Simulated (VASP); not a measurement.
## Li2Se: Li into a neighbouring Li vacancy

Aim: the barrier for one hop in Li2Se: Li into a neighbouring Li vacancy. The start is a cell from a database of measured crystal structures.

Program: VASP 6.6.1. Level of theory: PBEsol; plane waves and PAW (Se, Li). Results are calculated unless marked as measured.

### Step 1. The host crystal

The structure is cubic, space group Fm-3m (No. 225). Conventional cell: a = 6.005 Å, b = 6.005 Å, c = 6.005 Å, α = 90.00°, β = 90.00°, γ = 90.00°. Nearest to Se lie 8 Li at 2.60 Å. Nearest to Li lie 4 Se at 2.60 Å. Farther neighbours and most contacts between anions are not listed.

Structure file:

```
Se Li
1.0
     0.00000    3.00250    3.00250
     3.00250    0.00000    3.00250
     3.00250    3.00250    0.00000
Se Li
1 2
Direct
  0.00000 0.00000 0.00000
  0.75000 0.75000 0.75000
  0.25000 0.25000 0.25000
```

### Step 2. Relax the host

First cell and atoms are relaxed at a raised cutoff, so that later runs start from this functional's own cell.

INCAR

```
SYSTEM = Li2Se
PREC = Accurate
ENCUT = 350
EDIFF = 1E-06
NELM = 120
ISMEAR = 0
SIGMA = 0.1
LREAL = .FALSE.
ALGO = Normal
GGA = PS
NBANDS = 10
LORBIT = 11
LWAVE = .FALSE.
LCHARG = .FALSE.
KPAR = 6
IBRION = 2
NSW = 40
ISIF = 3
EDIFFG = -0.02
POTIM = 0.4
```

POSCAR

```
Li2Se
1.0
    0.0000000000      3.0025000000      3.0025000000
    3.0025000000      0.0000000000      3.0025000000
    3.0025000000      3.0025000000      0.0000000000
Se Li
1 2
Direct
    0.0000000000      0.0000000000      0.0000000000
    0.7500000000      0.7500000000      0.7500000000
    0.2500000000      0.2500000000      0.2500000000
```

KPOINTS

```
Automatic mesh
0
Gamma
6 6 6
0 0 0
```

PAW data sets: Se and Li (PBE family, release 64).

Launch:

```
mpirun -np 6 vasp_std
```

The log of the run:

```text
[banner, memory and clock lines left out]
running    6 mpi-ranks, on    1 nodes
 distrk:  each k-point on    1 cores,    6 groups
 distr:  one band on    1 cores,    1 groups

 POSCAR found type information on POSCAR SeLi
 POSCAR found :  2 types and       3 ions
|                                                                             |
|           W    W    AA    RRRRR   N    N  II  N    N   GGGG   !!!           |
|           W    W   A  A   R    R  NN   N  II  NN   N  G    G  !!!           |
|           W    W  A    A  R    R  N N  N  II  N N  N  G       !!!           |
|           W WW W  AAAAAA  RRRRR   N  N N  II  N  N N  G  GGG   !            |
|           WW  WW  A    A  R   R   N   NN  II  N   NN  G    G                |
|           W    W  A    A  R    R  N    N  II  N    N   GGGG   !!!           |
|                                                                             |
|     For optimal performance we recommend to set                             |
|       NCORE = 2 up to number-of-cores-per-socket                            |
|     NCORE specifies how many cores store one orbital (NPAR=cpu/NCORE).      |
|     This setting can greatly improve the performance of VASP for DFT.       |
|     The default, NCORE=1 might be grossly inefficient on modern             |
|     multi-core architectures or massively parallel machines. Do your        |
|     Unfortunately you need to use the default for GW and RPA                |
|     calculations (for HF NCORE is supported but not extensively tested      |
|     yet).                                                                   |
|                                                                             |

|                                                                             |
|               ----> ADVICE to this user running VASP <----                  |
|                                                                             |
|     You enforced a specific xc type in the INCAR file but a different       |
|     [... a line on the potential file left out ...]
|     I HOPE YOU KNOW WHAT YOU ARE DOING!                                     |
|                                                                             |

 LDA part: xc-table for (Slater+PW92), standard interpolation
 POSCAR, INCAR and KPOINTS ok, starting setup
 FFT: planning ... GRIDC
 FFT: planning ... GRID_SOFT
 FFT: planning ... GRID
 WAVECAR not read
 entering main loop
       N       E                     dE             d eps       ncg     rms          rms(c)
DAV:   1     0.104092692773E+02    0.10409E+02   -0.25032E+03   320   0.459E+02
DAV:   2    -0.105341559282E+02   -0.20943E+02   -0.19567E+02   412   0.747E+01
DAV:   3    -0.117148691940E+02   -0.11807E+01   -0.11780E+01   390   0.183E+01
DAV:   4    -0.117224953357E+02   -0.76261E-02   -0.76256E-02   376   0.172E+00
DAV:   5    -0.117225328730E+02   -0.37537E-04   -0.37537E-04   384   0.127E-01    0.249E+00
DAV:   6    -0.115512946904E+02    0.17124E+00   -0.30969E-01   342   0.215E+00    0.152E+00
DAV:   7    -0.115284904487E+02    0.22804E-01   -0.11893E-01   354   0.143E+00    0.699E-01
DAV:   8    -0.115311302095E+02   -0.26398E-02   -0.80123E-03   336   0.498E-01    0.284E-01
DAV:   9    -0.115310896607E+02    0.40549E-04   -0.16892E-04   376   0.784E-02    0.261E-01
DAV:  10    -0.115310434876E+02    0.46173E-04   -0.10127E-03   338   0.131E-01    0.397E-02
DAV:  11    -0.115310702646E+02   -0.26777E-04   -0.64837E-05   336   0.419E-02    0.719E-02
DAV:  12    -0.115310539019E+02    0.16363E-04   -0.70488E-05   344   0.339E-02    0.102E-02
DAV:  13    -0.115310547649E+02   -0.86305E-06   -0.57454E-06   330   0.118E-02
   1 F= -.11531055E+02 E0= -.11531055E+02  d E =-.115311E+02
 curvature:   0.00 expect dE= 0.000E+00 dE for cont linesearch  0.000E+00
 trial: gam= 0.00000 g(F)=  0.529E-45 g(S)=  0.253E-02 ort = 0.000E+00 (trialstep = 0.100E+01)
 search vector abs. value=  0.253E-02
 bond charge predicted
       N       E                     dE             d eps       ncg     rms          rms(c)
DAV:   1    -0.115363226218E+02   -0.52687E-02   -0.53727E-02   320   0.112E+00    0.282E-01
DAV:   2    -0.115334646154E+02    0.28580E-02   -0.62711E-03   320   0.342E-01    0.897E-02
DAV:   3    -0.115331275200E+02    0.33710E-03   -0.20526E-03   330   0.200E-01    0.648E-02
DAV:   4    -0.115331250245E+02    0.24955E-05   -0.18914E-05   336   0.272E-02    0.479E-02
DAV:   5    -0.115331234961E+02    0.15284E-05   -0.57104E-06   324   0.155E-02    0.749E-03
DAV:   6    -0.115331234755E+02    0.20596E-07   -0.16429E-07   160   0.193E-03
   2 F= -.11533123E+02 E0= -.11533123E+02  d E =-.206871E-02
 trial-energy change:   -0.002069  1 .order   -0.002007   -0.002527   -0.001488
 step:   1.8620(harm=  2.4324)  dis= 0.00000  next Energy=   -11.533804 (dE=-0.275E-02)
 bond charge predicted
       N       E                     dE             d eps       ncg     rms          rms(c)
DAV:   1    -0.115364299446E+02   -0.33064E-02   -0.39986E-02   320   0.964E-01    0.247E-01
DAV:   2    -0.115342786858E+02    0.21513E-02   -0.46930E-03   320   0.296E-01    0.790E-02
DAV:   3    -0.115340229059E+02    0.25578E-03   -0.15509E-03   330   0.174E-01    0.559E-02
DAV:   4    -0.115340211809E+02    0.17250E-05   -0.14294E-05   332   0.237E-02    0.412E-02
DAV:   5    -0.115340202584E+02    0.92249E-06   -0.42528E-06   318   0.134E-02
   3 F= -.11534020E+02 E0= -.11534020E+02  d E =-.296549E-02
 curvature:  -1.02 expect dE=-0.104E-03 dE for cont linesearch -0.104E-03
 trial: gam=-0.16047 g(F)=  0.307E-45 g(S)=  0.102E-03 ort = 0.507E-03 (trialstep = 0.117E+01)
 search vector abs. value=  0.411E-05
 reached required accuracy - stopping structural energy minimisation
```

Run time: 5 s. Hardware: 6 MPI ranks of AMD EPYC 7R43, shared host; peak memory 0.72 GiB.

Lines that name or quote the potential files are left out of all logs, and their timing lines are given in words.

OUTCAR, selected parts (step 2):

```text
ion  position               nearest neighbor table
   1  0.000  0.000  0.000-   2 2.60   3 2.60   2 2.60   2 2.60   2 2.60   3 2.60   3 2.60   3 2.60

  LATTYP: Found a face centered cubic cell.
 ALAT       =     6.0050000000

 Subroutine GETGRP returns: Found 48 space group operations
 (whereof 48 operations were pure point group operations)

The static configuration has the point symmetry O_h .

 Found     16 irreducible k-points:

   k-points           NKPTS =     16   k-points in BZ     NKDIM =     16   number of bands    NBANDS=     10

   dimension x,y,z NGX =    28 NGY =   28 NGZ =   28
   dimension x,y,z NGXF=    56 NGYF=   56 NGZF=   56

   ENCUT  =  350.0 eV  25.72 Ry    5.07 a.u.   6.48  6.48  6.48*2*pi/ulx,y,z

   NELECT =       8.0000    total number of electrons

 k-points in reciprocal lattice and weights: Automatic mesh
   0.00000000  0.00000000  0.00000000       0.005
   0.16666667  0.00000000  0.00000000       0.037
   0.33333333  0.00000000  0.00000000       0.037
   0.50000000  0.00000000  0.00000000       0.019
   0.16666667  0.16666667  0.00000000       0.028
   0.33333333  0.16666667  0.00000000       0.111
   0.50000000  0.16666667  0.00000000       0.111
  -0.33333333  0.16666667  0.00000000       0.111
  -0.16666667  0.16666667  0.00000000       0.056
[...]
-0.33333333  0.33333333  0.16666667       0.111
  -0.33333333  0.50000000  0.16666667       0.056

 average (electrostatic) potential at core
       1 -55.3121       2 -27.7720       3 -27.7720

 E-fermi :   1.2722

 k-point     1 :       0.0000    0.0000    0.0000
  band No.  band energies     occupation
      1     -10.6185      2.00000
      2       0.8445      2.00000
      3       0.8445      2.00000
      4       0.8445      2.00000
      5       4.1669      0.00000
      6       6.4311      0.00000
      7       6.4311      0.00000
      8       6.4311      0.00000
      9      11.4358      0.00000
    ...

 k-point     2 :       0.1667    0.0000    0.0000
  band No.  band energies     occupation
      1     -10.5298      2.00000
      2      -0.2166      2.00000
      3       0.6860      2.00000
      4       0.6860      2.00000
      5       4.9134      0.00000
      6       6.7989      0.00000
      7       6.7989      0.00000
      8       7.0850      0.00000
      9       9.9353      0.00000
    ...

 k-point     3 :       0.3333    0.0000    0.0000
  band No.  band energies     occupation
      1     -10.3371      2.00000
      2      -1.6013      2.00000
      3       0.4188      2.00000
      4       0.4188      2.00000
      5       5.6586      0.00000
      6       6.9270      0.00000
      7       6.9270      0.00000
      8       8.2601      0.00000
      9      10.4281      0.00000
    ...

  Total       -0.0513726     -0.0513726     -0.0513726      0.0000000      0.0000000      0.0000000
  in kB       -1.5487183     -1.5487183     -1.5487183      0.0000000      0.0000000      0.0000000
  external PRESSURE =      -1.5487183 kB  Pullay stress =       0.0000000 kB

  energy-cutoff  :      350.00
  volume of cell :       53.15
      direct lattice vectors                 reciprocal lattice vectors
     0.000000000  2.984098112  2.984098112    -0.167554813  0.167554813  0.167554813
     2.984098112  0.000000000  2.984098112     0.167554813 -0.167554813  0.167554813
     2.984098112  2.984098112 -0.000000000     0.167554813  0.167554813 -0.167554813

 POSITION                                       TOTAL-FORCE (eV/Angst)
 -----------------------------------------------------------------------------------
      0.00000      0.00000      0.00000        -0.000000     -0.000000     -0.000000
      4.47615      4.47615      4.47615         0.000000      0.000000      0.000000
      1.49205      1.49205      1.49205        -0.000000     -0.000000     -0.000000
 -----------------------------------------------------------------------------------
    total drift:                                0.000000      0.000000      0.000000

  FREE ENERGIE OF THE ION-ELECTRON SYSTEM (eV)
  ---------------------------------------------------
  free  energy   TOTEN  =       -11.5340202584 eV

  energy  without entropy=      -11.5340202584  energy(sigma->0) =      -11.53402026

 reached required accuracy - stopping structural energy minimisation

 total charge
# of ion       s       p       d       tot
------------------------------------------
    1        1.423   2.496   0.004   3.923
    2        0.091   0.160   0.000   0.251
    3        0.091   0.160   0.000   0.251
--------------------------------------------------
tot          1.604   2.817   0.004   4.426

[... 3 further parts left out ...]
```

CONTCAR:

```
Li2Se
   1.00000000000000
     0.0000000000000000    2.9840981116239189    2.9840981116239189
     2.9840981116239189    0.0000000000000000    2.9840981116239189
     2.9840981116239189    2.9840981116239189   -0.0000000000000000
  Se              Li
     1     2
Direct
     0.0000000000000000    0.0000000000000000    0.0000000000000000
     0.7500000000000000    0.7500000000000000    0.7500000000000000
     0.2500000000000000    0.2500000000000000    0.2500000000000000
```

The gap is read on the k-mesh alone, so it is an upper bound where the band edges lie off the mesh. The PAW data sets were made with PBE, which is usual practice but a small mismatch for other functionals. The run keeps the 48 symmetry operations of its start, so it cannot find a distortion of lower symmetry.

The steps of the relaxation:

| step | energy less that of the first step (eV) | largest force (eV/Å) | pressure (GPa) | volume (Å³) |
| --- | --- | --- | --- | --- |
| 1 | 0.0000 | 0.0000 | -0.76 | 54.14 |
| 2 | -0.0021 | 0.0000 | -0.45 | 53.60 |
| 3 | -0.0030 | 0.0000 | -0.15 | 53.15 |

| conventional cell, symmetrised | before | after | change |
| --- | --- | --- | --- |
| a (Å) | 6.005 | 5.968 | -0.6 % |
| b (Å) | 6.005 | 5.968 | -0.6 % |
| c (Å) | 6.005 | 5.968 | -0.6 % |
| volume (Å³/atom) | 18.05 | 17.72 | -1.8 % |

The relaxed structure:

```xyz
3
Lattice="0.0000 2.9841 2.9841 2.9841 0.0000 2.9841 2.9841 2.9841 0.0000" Properties=species:S:1:pos:R:3 pbc="T T T"
Se    0.0000    0.0000    0.0000
Li    4.4761    4.4761    4.4761
Li    1.4920    1.4920    1.4920
```

Numbers from this step:

| Quantity | Value |
| --- | --- |
| electronic cycles | 24 |
| electrons | 8 |
| free energy (TOTEN) | -11.53 eV |
| Fermi energy | 1.272 eV |
| metallic | no |
| gap on the k-mesh | 2.824 eV |
| least direct gap on the k-mesh | 3.322 eV |

The run ended after 3 ionic steps, 0.003 eV below its first step, once forces and stress met EDIFFG = -0.02.

[end of part 1 of 5]

[Lines on the potential files, build, host, timing and source positions are cut from VASP's logs without a mark.]

[Logs are printed without paths, hosts, clocks, repeated set-up lines and the standing remarks that a program may print on its own settings, such as how far it seeks lower states.]

[Hosts, paths, dates, database ids (printed as entryN), source tags and the programs' standing remarks are cut or masked in the printed files.]

[Runs that stopped without an error message from VASP are left out.]
